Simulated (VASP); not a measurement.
# C3Se (Pm-3m) in VASP: single point with PBEsol

Aim: the single point of C3Se with PBEsol.

Everything below comes from runs of VASP 6.6.1. Logs are shortened: lines on timing, memory, paths and dates and some standing lists are left out, and cuts for length are marked.

**1. The cell of the first run**

Symmetry: Pm-3m, No. 221, cubic system. Conventional cell: a = 3.682 Å, b = 3.682 Å, c = 3.682 Å, α = 90.00°, β = 90.00°, γ = 90.00°. Within 3.4 Å of C (site symmetry 4/mmm) lie 8 C at 2.60 Å and 4 Se at 2.60 Å. Within 3.4 Å of Se (site symmetry m-3m) lie 12 C at 2.60 Å.

**2. Single point, PBEsol (Sn replaced by C, lengths x 0.789, strained)**

File INCAR:

```
PREC = Accurate
ENCUT = 520
EDIFF = 1E-6
ISMEAR = 0
SIGMA = 0.1
LREAL = F
LASPH = T
NELM = 100
ALGO = Normal
ISIF = 2
LWAVE = F
LCHARG = T
GGA = PS
LELF = T
LVHAR = T
NBANDS = 17
```

File KPOINTS:

```
regular mesh
0
Gamma
  6 6 6
```

File POSCAR:

```
C3Se
1.0
    3.6822065845      0.0000000000      0.0000000000
    0.0000000000      3.6822065845      0.0000000000
    0.0000000000      0.0000000000      3.6822065845
C Se
3 1
Direct
    0.0000000000      0.5000000000      0.5000000000
    0.5000000000      0.0000000000      0.5000000000
    0.5000000000      0.5000000000      0.0000000000
    0.0000000000      0.0000000000      0.0000000000
```

Potentials or basis: VASP PAW PBE potentials, release 64 (C, Se).

Command:

```bash
> cat potpaw_PBE.64/C/POTCAR potpaw_PBE.64/Se/POTCAR > POTCAR
> mpirun -np 1 vasp_std > vasp.out
```

OUTCAR:

```text
PREC = Accurate
   ENCUT = 520
   EDIFF = 1E-6
   ISMEAR = 0
   LREAL = F
   LASPH = T
   NELM = 100
   ISIF = 2
   GGA = PS

 ion  position               nearest neighbor table
   1  0.000  0.500  0.500-
   2  0.500  0.000  0.500-
   3  0.500  0.500  0.000-
   4  0.000  0.000  0.000-

  LATTYP: Found a simple cubic cell.
 ALAT       =     3.6822065845

  Lattice vectors:

 A1 = (   3.6822065845,   0.0000000000,   0.0000000000)
 A2 = (   0.0000000000,   3.6822065845,   0.0000000000)
 A3 = (   0.0000000000,   0.0000000000,   3.6822065845)

Analysis of symmetry for initial positions (statically):
=====================================================================
 Subroutine PRICEL returns:
 Original cell was already a primitive cell.

 Routine SETGRP: Setting up the symmetry group for a
 simple cubic supercell.

 Subroutine GETGRP returns: Found 48 space group operations
 (whereof 48 operations were pure point group operations)
 out of a pool of 48 trial point group operations.

The static configuration has the point symmetry O_h .

Analysis of symmetry for dynamics (positions and initial velocities):
=====================================================================
 Subroutine PRICEL returns:
 Original cell was already a primitive cell.

 Routine SETGRP: Setting up the symmetry group for a
 simple cubic supercell.

 Subroutine GETGRP returns: Found 48 space group operations
 (whereof 48 operations were pure point group operations)
 out of a pool of 48 trial point group operations.

The dynamic configuration has the point symmetry O_h .

 Subroutine INISYM returns: Found 48 space group operations
 (whereof 48 operations are pure point group operations),
 and found     1 'primitive' translations

----------------------------------------------------------------------------------------

                                     Primitive cell

  volume of cell :      49.9257

  direct lattice vectors                    reciprocal lattice vectors
     3.682206584  0.000000000  0.000000000     0.271576289  0.000000000  0.000000000
     0.000000000  3.682206584  0.000000000     0.000000000  0.271576289  0.000000000
     0.000000000  0.000000000  3.682206584     0.000000000  0.000000000  0.271576289

  length of vectors
     3.682206584  3.682206584  3.682206584     0.271576289  0.271576289  0.271576289

  position of ions in fractional coordinates (direct lattice)
     0.000000000  0.500000000  0.500000000
     0.500000000  0.000000000  0.500000000
     0.500000000  0.500000000  0.000000000
     0.000000000  0.000000000  0.000000000

  ion indices of the primitive-cell ions
   primitive index   ion index
                 1           1
                 2           2
                 3           3
                 4           4

----------------------------------------------------------------------------------------

 KPOINTS: regular mesh

Automatic generation of k-mesh.
 Grid dimensions read from file:
 generate k-points for:    6    6    6

 Generating k-lattice:

  Cartesian coordinates                     Fractional coordinates (reciprocal lattice)
     0.045262715  0.000000000  0.000000000     0.166666667  0.000000000  0.000000000
     0.000000000  0.045262715  0.000000000     0.000000000  0.166666667  0.000000000
     0.000000000  0.000000000  0.045262715     0.000000000  0.000000000  0.166666667

  Length of vectors
     0.045262715  0.045262715  0.045262715

  Shift w.r.t. Gamma in fractional coordinates (k-lattice)
     0.000000000  0.000000000  0.000000000

 Subroutine IBZKPT returns following result:
 ===========================================

 Found     20 irreducible k-points:

 Following reciprocal coordinates:
            Coordinates               Weight
  0.000000  0.000000  0.000000      1.000000
  0.166667  0.000000  0.000000      6.000000
  0.333333  0.000000  0.000000      6.000000
  0.500000  0.000000  0.000000      3.000000
  0.166667  0.166667  0.000000     12.000000
  0.333333  0.166667  0.000000     24.000000
[... 12 lines left out ...]
  0.500000  0.500000  0.333333      6.000000
  0.500000  0.500000  0.500000      1.000000
   k-points           NKPTS =     20   k-points in BZ     NKDIM =     20   number of bands    NBANDS=     17
   number of dos      NEDOS =    301   number of ions     NIONS =      4
   total plane-waves  NPLWV =  21952
   dimension x,y,z NGX =    28 NGY =   28 NGZ =   28
   dimension x,y,z NGXF=    56 NGYF=   56 NGZF=   56
   ions per type =               3   1
   NGX,Y,Z   is equivalent  to a cutoff of  12.64, 12.64, 12.64 a.u.
   NGXF,Y,Z  is equivalent  to a cutoff of  25.28, 25.28, 25.28 a.u.
 SYSTEM =  unknown system
   PREC   = accura    normal or accurate (medium, high low for compatibility)
   ISTART =      0    job   : 0-new  1-cont  2-samecut
   ICHARG =      2    charge: 1-file 2-atom 10-const
   ISPIN  =      1    spin polarized calculation?
   LNONCOLLINEAR =      F non collinear calculations
   LSORBIT =      F    spin-orbit coupling
   LASPH  =      T    aspherical Exc in radial PAW
   ENCUT  =  520.0 eV  38.22 Ry    6.18 a.u.   6.85  6.85  6.85*2*pi/ulx,y,z
   NELM   =    100;   NELMIN=  2; NELMDL= -5     # of ELM steps
   EDIFF  = 0.1E-05   stopping-criterion for ELM
   LREAL  =      F    real-space projection
   EDIFFG = 0.1E-04   stopping-criterion for IOM
   NSW    =      0    number of steps for IOM
   IBRION =     -1    ionic relax: 0-MD 1-quasi-New 2-CG
   NFREE  =      0    steps in history (QN), initial steepest desc. (CG)
   ISIF   =      2    stress and relaxation
   ISYM   =      2    0-nonsym 1-usesym 2-fastsym
   POTIM  = 0.5000    time-step for ionic-motion
   TEBEG  =    0.0;   TEEND  =   0.0 temperature during run
   PSTRESS=    0.0 pullay stress
   NELECT =      18.0000    total number of electrons
   NUPDOWN=      -1.0000    fix difference up-down
   EMIN   =  10.00;   EMAX   =-10.00  energy-range for DOS
   EFERMI =   0.00;   METHOD = LEGACY
   ISMEAR =     0;   SIGMA  =   0.10  broadening in eV -4-tet -1-fermi 0-gaus
   EFERMI_NEDOS =   21; number of points for ismear=-14 and -15
   IALGO  =     38    algorithm
   IMIX   =      4    mixing-type and parameters
     AMIX     =   0.40;   BMIX     =  1.00
     AMIX_MAG =   1.60;   BMIX_MAG =  1.00
  volume/ion in A,a.u.               =      12.48        84.23
  Fermi-wavevector in a.u.,A,eV,Ry     =   1.165174  2.201860 18.471689  1.357631
  Thomas-Fermi vector in A             =   2.301703
   LORBIT       =      0    0 simple, 1 ext, 2 COOP (PROOUT), +10 PAW based schemes
   GGA     = PS    functional components
   LHFCALC =     F    Hartree Fock is set to
   AEXX    =    0.0000 exact exchange contribution
   IVDW    =     0    specifies the selected vdW correction
   LEPSILON=     F    determine dielectric tensor
   LRPA    =     F    only Hartree local field effects (RPA)
 non-spin polarized calculation
 Gauss-broadening in eV      SIGMA  =   0.10
  energy-cutoff  :      520.00
  volume of cell :       49.93
 maximum number of plane-waves:      1376
 NGX is ok and might be reduce to    28
   NGX = 13   NGY = 13   NGZ = 13

 number of electron      17.9999999 magnetization

 Free energy of the ion-electron system (eV)
  ---------------------------------------------------
  ext. energy  EPLUGINS =         0.00000000
  ---------------------------------------------------
  free energy    TOTEN  =       -17.32696156 eV

  energy without entropy =      -17.32226285  energy(sigma->0) =      -17.32461221

 E-fermi :   4.7881     XC(G=0): -11.1451

 val. band max:        4.6998048914   @ k =   0.3333   0.0000   0.0000
 cond. band min:       4.8617264772   @ k =   0.5000   0.3333   0.1667
 fundamental gap:      0.1619215858
 Fermi energy:         4.7880976483

 k-point     1 :       0.0000    0.0000    0.0000
  band No.  band energies     occupation
      1     -11.4769      2.00000
      2      -3.9721      2.00000
      3      -2.3900      2.00000
      4      -2.3900      2.00000
      5      -0.5785      2.00000
      6      -0.5785      2.00000
[... 9 lines left out ...]
     16       9.6395      0.00000
     17      13.0315      0.00000

 k-point     2 :       0.1667    0.0000    0.0000
  band No.  band energies     occupation
      1     -11.2513      2.00000
      2      -4.8587      2.00000
      3      -3.0130      2.00000
      4      -2.2962      2.00000
      5      -0.3239      2.00000
      6      -0.3239      2.00000
[... 9 lines left out ...]
     16       9.2447      0.00000
     17      13.8041      0.00000

 k-point     3 :       0.3333    0.0000    0.0000
  band No.  band energies     occupation
      1     -10.6470      2.00000
      2      -6.6155      2.00000
      3      -2.9863      2.00000
      4      -2.0894      2.00000
      5       0.4066      2.00000
      6       0.4066      2.00000
[... 9 lines left out ...]
     16       8.3701      0.00000
     17      15.5987      0.00000

 k-point     4 :       0.5000    0.0000    0.0000
  band No.  band energies     occupation
      1     -10.1651      2.00000
      2      -7.5373      2.00000
      3      -2.9069      2.00000
      4      -1.9738      2.00000
      5       1.1886      2.00000
      6       1.1886      2.00000
[... 9 lines left out ...]
     16       7.5411      0.00000
     17      16.4775      0.00000
[... 263 lines left out ...]
      1      -8.8686      2.00000
      2      -5.6932      2.00000
      3      -4.7387      2.00000
      4      -3.9032      2.00000
      5      -1.7047      2.00000
      6      -1.0244      2.00000
[... 9 lines left out ...]
     16       8.6943      0.00000
     17      18.4705      0.00000

 k-point    19 :       0.5000    0.5000    0.3333
  band No.  band energies     occupation
      1      -8.6026      2.00000
      2      -4.8445      2.00000
      3      -4.8445      2.00000
      4      -4.5614      2.00000
      5      -1.4902      2.00000
      6      -1.2409      2.00000
[... 9 lines left out ...]
     16       8.9855      0.00000
     17      18.7806      0.00000

 k-point    20 :       0.5000    0.5000    0.5000
  band No.  band energies     occupation
      1      -8.3919      2.00000
      2      -4.3016      2.00000
      3      -4.3016      2.00000
      4      -4.3016      2.00000
      5      -2.2200      2.00000
      6      -2.2200      2.00000
[... 9 lines left out ...]
     16       9.2350      0.00000
     17      18.5132      0.00000

------------------------ aborting loop because EDIFF is reached ----------------------------------------

  FORCE on cell =-STRESS in cart. coord.  units (eV):
  Direction    XX          YY          ZZ          XY          YZ          ZX
  --------------------------------------------------------------------------------------
  -------------------------------------------------------------------------------------
  Total       -6.3815134     -6.3815134     -6.3815134     -0.0000000     -0.0000000      0.0000000
  in kB     -204.7905037   -204.7905037   -204.7905037     -0.0000000     -0.0000000      0.0000000
  external PRESSURE =    -204.7905037 kB  Pullay stress =       0.0000000 kB

 VOLUME and BASIS-vectors are now :
 -----------------------------------------------------------------------------
  energy-cutoff  :      520.00
  volume of cell :       49.93
      direct lattice vectors                 reciprocal lattice vectors
     3.682206584  0.000000000  0.000000000     0.271576289  0.000000000  0.000000000
     0.000000000  3.682206584  0.000000000     0.000000000  0.271576289  0.000000000
     0.000000000  0.000000000  3.682206584     0.000000000  0.000000000  0.271576289

 POSITION                                       TOTAL-FORCE (eV/Angst)
 -----------------------------------------------------------------------------------
      0.00000      1.84110      1.84110         0.000000      0.000000      0.000000
      1.84110      0.00000      1.84110         0.000000      0.000000      0.000000
      1.84110      1.84110      0.00000         0.000000      0.000000      0.000000
      0.00000      0.00000      0.00000         0.000000      0.000000      0.000000
 -----------------------------------------------------------------------------------
    total drift:                                0.000000      0.000000      0.000000

  FREE ENERGIE OF THE ION-ELECTRON SYSTEM (eV)
  ---------------------------------------------------
  free  energy   TOTEN  =       -17.3269615552 eV

  energy  without entropy=      -17.3222628549  energy(sigma->0) =      -17.32461221
```

It took 7.7 s on 1 thread of Intel Xeon 6975P-C (Granite Rapids), shared host; peak memory 0.15 GiB.

Results:

- Free energy: -17.3270 eV
- Pressure: -20.5 GPa
- Band gap on the k mesh: zero (bands 9 and 10 overlap by 3.91 eV)

Caveat: the cell differs from its parent crystal (Sn replaced by C, lengths x 0.789, strained); the cell stands under tension; the PAW data sets were made with another functional, which shifts forces and pressure a little.
